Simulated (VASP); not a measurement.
# CrIr (P-6m2) in VASP: single point with PBEsol

Aim: the single point of CrIr with PBEsol.

All numbers are computed with VASP 6.6.1; they aren't measurements. Logs are shortened: lines on timing, memory, paths and dates and some standing lists are left out, and cuts for length are marked.

### 1 The cell of the first run

It takes space group P-6m2 (No. 187, hexagonal). Conventional cell: a = 2.668 Å, b = 2.668 Å, c = 4.200 Å, α = 90.00°, β = 90.00°, γ = 120.00°. Within 3.4 Å of Cr (site symmetry -6m2) lie 6 Ir at 2.60 Å and 6 Cr at 2.67 Å. Within 3.4 Å of Ir (site symmetry -6m2) lie 6 Cr at 2.60 Å and 6 Ir at 2.67 Å.

### 2 Single point, PBEsol, collinear spin, ferromagnetic start

Input file INCAR:

```
SYSTEM = CrIr
PREC     = Accurate       ! precision mode
ENCUT    = 500            ! plane-wave cutoff, eV
EDIFF    = 1E-6           ! SCF threshold, eV
ISMEAR   = -1             ! smearing method
SIGMA    = 0.1            ! smearing width, eV
LREAL    = .FALSE.        ! projectors in reciprocal space
LASPH    = .TRUE.         ! aspherical terms in the spheres
NELM     = 200            ! most SCF steps
ALGO     = Normal         ! electronic algorithm
ISIF     = 2              ! what is computed and relaxed
LWAVE    = .FALSE.        ! write WAVECAR
LCHARG   = .TRUE.         ! write CHGCAR
ISPIN    = 2              ! spin polarisation
MAGMOM   = 2.1 0          ! initial moments
LORBIT   = 11             ! projections on sites
LMAXMIX  = 4              ! l up to which the mixer works
GGA      = PS             ! functional
LELF     = .TRUE.         ! ELF
LVHAR    = .TRUE.       
NBANDS   = 22             ! bands
GGA_COMPAT= .FALSE.
```

Input file KPOINTS:

```
regular mesh
0
G
  13 13 7
  0 0 0
```

Input file POSCAR:

```
CrIr
1.0
    2.6675331500      0.0000000000      0.0000000000
   -1.3337665700      2.3101514700      0.0000000000
    0.0000000000      0.0000000000      4.1997431500
Cr Ir
1 1
Direct
    0.6666666667      0.3333333333      0.0000000000
    0.3333333333      0.6666666667      0.5000000000
```

Potentials or basis: VASP PAW PBE potentials, release 64 (Cr_pv, Ir).

Launch:

```bash
> cat potpaw_PBE.64/Cr_pv/POTCAR potpaw_PBE.64/Ir/POTCAR > POTCAR
> mpirun -np 1 vasp_std > vasp.out
```

OUTCAR:

```text
SYSTEM = CrIr
   PREC = Accurate
   ENCUT = 500
   EDIFF = 1E-6
   ISMEAR = -1
   LREAL = .FALSE.
   LASPH = .TRUE.
   NELM = 200
   ISIF = 2
   ISPIN = 2
   LORBIT = 11
   GGA = PS

 ion  position               nearest neighbor table
   1  0.667  0.333  0.000-   2 2.60   2 2.60   2 2.60   2 2.60   2 2.60   2 2.60
   2  0.333  0.667  0.500-   1 2.60   1 2.60   1 2.60   1 2.60   1 2.60   1 2.60

  LATTYP: Found a hexagonal cell.
 ALAT       =     2.6675331500
 C/A-ratio  =     1.5743921121

  Lattice vectors:

 A1 = (   2.6675331500,   0.0000000000,   0.0000000000)
 A2 = (  -1.3337665700,   2.3101514700,   0.0000000000)
 A3 = (   0.0000000000,   0.0000000000,   4.1997431500)

Analysis of symmetry for initial positions (statically):
=====================================================================
 Subroutine PRICEL returns:
 Original cell was already a primitive cell.

 Routine SETGRP: Setting up the symmetry group for a
 hexagonal supercell.

 Subroutine GETGRP returns: Found 12 space group operations
 (whereof 12 operations were pure point group operations)
 out of a pool of 24 trial point group operations.

The static configuration has the point symmetry D_3h.

Analysis of symmetry for dynamics (positions and initial velocities):
=====================================================================
 Subroutine PRICEL returns:
 Original cell was already a primitive cell.

 Routine SETGRP: Setting up the symmetry group for a
 hexagonal supercell.

 Subroutine GETGRP returns: Found 12 space group operations
 (whereof 12 operations were pure point group operations)
 out of a pool of 24 trial point group operations.

The dynamic configuration has the point symmetry D_3h.

Analysis of structural, dynamic, and magnetic symmetry:
=====================================================================
 Subroutine PRICEL returns:
 Original cell was already a primitive cell.

 Routine SETGRP: Setting up the symmetry group for a
 hexagonal supercell.

 Subroutine GETGRP returns: Found 12 space group operations
 (whereof 12 operations were pure point group operations)
 out of a pool of 24 trial point group operations.

The overall configuration has the point symmetry D_3h.

 Subroutine INISYM returns: Found 12 space group operations
 (whereof 12 operations are pure point group operations),
 and found     1 'primitive' translations

----------------------------------------------------------------------------------------

                                     Primitive cell

  volume of cell :      25.8805

  direct lattice vectors                    reciprocal lattice vectors
     2.667533150  0.000000000  0.000000000     0.374878190  0.216436024  0.000000000
    -1.333766570  2.310151470  0.000000000     0.000000000  0.432872049  0.000000000
     0.000000000  0.000000000  4.199743150     0.000000000  0.000000000  0.238109800

  length of vectors
     2.667533150  2.667533145  4.199743150     0.432872048  0.432872049  0.238109800

  position of ions in fractional coordinates (direct lattice)
     0.666666667  0.333333333  0.000000000
     0.333333333  0.666666667  0.500000000

  ion indices of the primitive-cell ions
   primitive index   ion index
                 1           1
                 2           2

----------------------------------------------------------------------------------------

 KPOINTS: regular mesh

Automatic generation of k-mesh.
 Grid dimensions read from file:
 generate k-points for:   13   13    7

 Generating k-lattice:

  Cartesian coordinates                     Fractional coordinates (reciprocal lattice)
     0.028836784  0.016648925  0.000000000     0.076923077  0.000000000  0.000000000
     0.000000000  0.033297850  0.000000000     0.000000000  0.076923077  0.000000000
     0.000000000  0.000000000  0.034015686     0.000000000  0.000000000  0.142857143

  Length of vectors
     0.033297850  0.033297850  0.034015686

  Shift w.r.t. Gamma in fractional coordinates (k-lattice)
     0.000000000  0.000000000  0.000000000

 Subroutine IBZKPT returns following result:
 ===========================================

 Found     84 irreducible k-points:

 Following reciprocal coordinates:
            Coordinates               Weight
  0.000000  0.000000  0.000000      1.000000
  0.076923 -0.000000  0.000000      6.000000
  0.153846 -0.000000  0.000000      6.000000
  0.230769 -0.000000  0.000000      6.000000
  0.307692 -0.000000  0.000000      6.000000
  0.384615 -0.000000  0.000000      6.000000
[... 16 lines left out ...]
  0.076923 -0.000000  0.142857     12.000000
  0.153846 -0.000000  0.142857     12.000000
 [... further k-points ...]
   k-points           NKPTS =     84   k-points in BZ     NKDIM =     84   number of bands    NBANDS=     22
   number of dos      NEDOS =    301   number of ions     NIONS =      2
   total plane-waves  NPLWV =  12800
   dimension x,y,z NGX =    20 NGY =   20 NGZ =   32
   dimension x,y,z NGXF=    40 NGYF=   40 NGZF=   64
   ions per type =               1   1
   NGX,Y,Z   is equivalent  to a cutoff of  12.46, 12.46, 12.67 a.u.
   NGXF,Y,Z  is equivalent  to a cutoff of  24.93, 24.93, 25.33 a.u.
 SYSTEM =  CrIr
   PREC   = accura    normal or accurate (medium, high low for compatibility)
   ISTART =      0    job   : 0-new  1-cont  2-samecut
   ICHARG =      2    charge: 1-file 2-atom 10-const
   ISPIN  =      2    spin polarized calculation?
   LNONCOLLINEAR =      F non collinear calculations
   LSORBIT =      F    spin-orbit coupling
   LASPH  =      T    aspherical Exc in radial PAW
   ENCUT  =  500.0 eV  36.75 Ry    6.06 a.u.   4.86  4.86  7.66*2*pi/ulx,y,z
   NELM   =    200;   NELMIN=  2; NELMDL= -5     # of ELM steps
   EDIFF  = 0.1E-05   stopping-criterion for ELM
   LREAL  =      F    real-space projection
   EDIFFG = 0.1E-04   stopping-criterion for IOM
   NSW    =      0    number of steps for IOM
   IBRION =     -1    ionic relax: 0-MD 1-quasi-New 2-CG
   NFREE  =      0    steps in history (QN), initial steepest desc. (CG)
   ISIF   =      2    stress and relaxation
   ISYM   =      2    0-nonsym 1-usesym 2-fastsym
   POTIM  = 0.5000    time-step for ionic-motion
   TEBEG  =    0.0;   TEEND  =   0.0 temperature during run
   PSTRESS=    0.0 pullay stress
   NELECT =      21.0000    total number of electrons
   NUPDOWN=      -1.0000    fix difference up-down
   EMIN   =  10.00;   EMAX   =-10.00  energy-range for DOS
   EFERMI =   0.00;   METHOD = LEGACY
   ISMEAR =    -1;   SIGMA  =   0.10  broadening in eV -4-tet -1-fermi 0-gaus
   EFERMI_NEDOS =   21; number of points for ismear=-14 and -15
   IALGO  =     38    algorithm
   IMIX   =      4    mixing-type and parameters
     AMIX     =   0.40;   BMIX     =  1.00
     AMIX_MAG =   1.60;   BMIX_MAG =  1.00
  volume/ion in A,a.u.               =      12.94        87.33
  Fermi-wavevector in a.u.,A,eV,Ry     =   1.526946  2.885509 31.722843  2.331563
  Thomas-Fermi vector in A             =   2.634909
   LORBIT       =     11    0 simple, 1 ext, 2 COOP (PROOUT), +10 PAW based schemes
   GGA     = PS    functional components
   LHFCALC =     F    Hartree Fock is set to
   AEXX    =    0.0000 exact exchange contribution
   IVDW    =     0    specifies the selected vdW correction
   LEPSILON=     F    determine dielectric tensor
   LRPA    =     F    only Hartree local field effects (RPA)
 spin polarized calculation
  energy-cutoff  :      500.00
  volume of cell :       25.88
 maximum number of plane-waves:       679
 NGX is ok and might be reduce to    20
   NGX =  9   NGY =  9   NGZ = 15

 number of electron      21.0000000 magnetization       0.0028259

 number of electron      21.0000000 magnetization      -0.0001045

 Free energy of the ion-electron system (eV)
  ---------------------------------------------------
  ext. energy  EPLUGINS =         0.00000000
  ---------------------------------------------------
  free energy    TOTEN  =       -20.38525044 eV

  energy without entropy =      -20.32321043  energy(sigma->0) =      -20.35423044

 E-fermi :  10.2763     XC(G=0): -13.9233

 val. band max:       10.2685920477   @ k =   0.3846  -0.0000   0.4286
 cond. band min:      10.2848492822   @ k =   0.2308   0.1538   0.2857
 fundamental gap:      0.0162572346
 Fermi energy:        10.2763133976

 spin component 1

 k-point     1 :       0.0000    0.0000    0.0000
  band No.  band energies     occupation
      1     -32.6912      1.00000
      2     -32.3015      1.00000
      3     -32.3015      1.00000
      4       0.3099      1.00000
      5       3.8399      1.00000
      6       6.8403      1.00000
[... 14 lines left out ...]
     21      32.8048      0.00000
     22      32.8048      0.00000

 k-point     2 :       0.0769   -0.0000    0.0000
  band No.  band energies     occupation
      1     -32.6883      1.00000
      2     -32.3275      1.00000
      3     -32.3075      1.00000
      4       0.5571      1.00000
      5       3.9921      1.00000
      6       6.6333      1.00000
[... 14 lines left out ...]
     21      31.5867      0.00000
     22      32.3080      0.00000
[... 523 lines left out ...]
     21      31.5153      0.00000
     22      31.5363      0.00000

 k-point    24 :       0.1538   -0.0000    0.1429
  band No.  band energies     occupation
      1     -32.6822      1.00000
      2     -32.3989      1.00000
      3     -32.3241      1.00000
      4       1.4131      1.00000
      5       4.4695      1.00000
      6       6.1981      1.00000
[... 14 lines left out ...]
     21      29.7834      0.00000
     22      30.9871      0.00000

 [... further k-points ...]

 spin component 2

 k-point     1 :       0.0000    0.0000    0.0000
  band No.  band energies     occupation
      1     -32.6911      1.00000
      2     -32.3014      1.00000
      3     -32.3014      1.00000
      4       0.3098      1.00000
      5       3.8398      1.00000
      6       6.8402      1.00000
[... 14 lines left out ...]
     21      32.8047      0.00000
     22      32.8047      0.00000

 k-point     2 :       0.0769   -0.0000    0.0000
  band No.  band energies     occupation
      1     -32.6881      1.00000
      2     -32.3274      1.00000
      3     -32.3074      1.00000
      4       0.5570      1.00000
      5       3.9920      1.00000
      6       6.6332      1.00000
[... 14 lines left out ...]
     21      31.5866      0.00000
     22      32.3080      0.00000
[... 523 lines left out ...]
     21      31.5153      0.00000
     22      31.5362      0.00000

 k-point    24 :       0.1538   -0.0000    0.1429
  band No.  band energies     occupation
      1     -32.6821      1.00000
      2     -32.3988      1.00000
      3     -32.3240      1.00000
      4       1.4130      1.00000
      5       4.4694      1.00000
      6       6.1981      1.00000
[... 14 lines left out ...]
     21      29.7833      0.00000
     22      30.9872      0.00000

 [... further k-points ...]

------------------------ aborting loop because EDIFF is reached ----------------------------------------

  FORCE on cell =-STRESS in cart. coord.  units (eV):
  Direction    XX          YY          ZZ          XY          YZ          ZX
  --------------------------------------------------------------------------------------
  -------------------------------------------------------------------------------------
  Total       -0.7607111     -0.7607111     -0.8006732     -0.0000000      0.0000000      0.0000000
  in kB      -47.0931074    -47.0931072    -49.5670247     -0.0000001      0.0000000      0.0000000
  external PRESSURE =     -47.9177464 kB  Pullay stress =       0.0000000 kB

 VOLUME and BASIS-vectors are now :
 -----------------------------------------------------------------------------
  energy-cutoff  :      500.00
  volume of cell :       25.88
      direct lattice vectors                 reciprocal lattice vectors
     2.667533150  0.000000000  0.000000000     0.374878190  0.216436024  0.000000000
    -1.333766570  2.310151470  0.000000000     0.000000000  0.432872049  0.000000000
     0.000000000  0.000000000  4.199743150     0.000000000  0.000000000  0.238109800

 POSITION                                       TOTAL-FORCE (eV/Angst)
 -----------------------------------------------------------------------------------
      1.33377      0.77005      0.00000        -0.000000      0.000000      0.000000
      0.00000      1.54010      2.09987         0.000000     -0.000000      0.000000
 -----------------------------------------------------------------------------------
    total drift:                                0.000000     -0.000000      0.000000

  FREE ENERGIE OF THE ION-ELECTRON SYSTEM (eV)
  ---------------------------------------------------
  free  energy   TOTEN  =       -20.3852504423 eV

  energy  without entropy=      -20.3232104295  energy(sigma->0) =      -20.35423044

 total charge

# of ion       s       p       d       tot
------------------------------------------
    1        0.381   6.360   4.177  10.918
    2        0.744   0.817   7.005   8.565
--------------------------------------------------
tot          1.125   7.177  11.181  19.483

 magnetization (x)

# of ion       s       p       d       tot
------------------------------------------
    1       -0.000  -0.000  -0.000  -0.000
    2        0.000   0.000   0.000   0.000
--------------------------------------------------
tot         -0.000  -0.000  -0.000  -0.000
```

Wall time 78 s (1 thread of Intel Xeon 8481C, shared host); peak memory 0.2 GiB.

Results:

```yaml
Free_energy: -20.3853 eV
Pressure: -4.8 GPa
Net_moment: 0.00 μB per cell
Valence_electrons_inside_the_program's_atomic_spheres: Cr 10.92; Ir 8.56
```

Levels at points of the mesh, in eV from the Fermi level:
Spin up:
| k point | band 6 | band 7 | band 8 | band 9 | band 10 | band 11 | band 12 | band 13 | band 14 | band 15 |
| --- | --- | --- | --- | --- | --- | --- | --- | --- | --- | --- |
| (0.00, 0.00, 0.00) | -3.44 | -3.44 | -1.30 | -1.14 | -1.14 | -0.29 | -0.29 | 0.39 | 1.56 | 1.56 |
Spin down:
```
           k point  band 8  band 9  band 10  band 11  band 12  band 13
(0.00, 0.00, 0.00)   -1.30   -1.14    -1.14    -0.29    -0.29     0.39
```

Caveat: the cell stands under tension; the moments typed at the start vanished in this run; the PAW data sets were made with another functional, which shifts forces and pressure a little; spin-orbit coupling is left out, which moves the levels of the heavy elements.
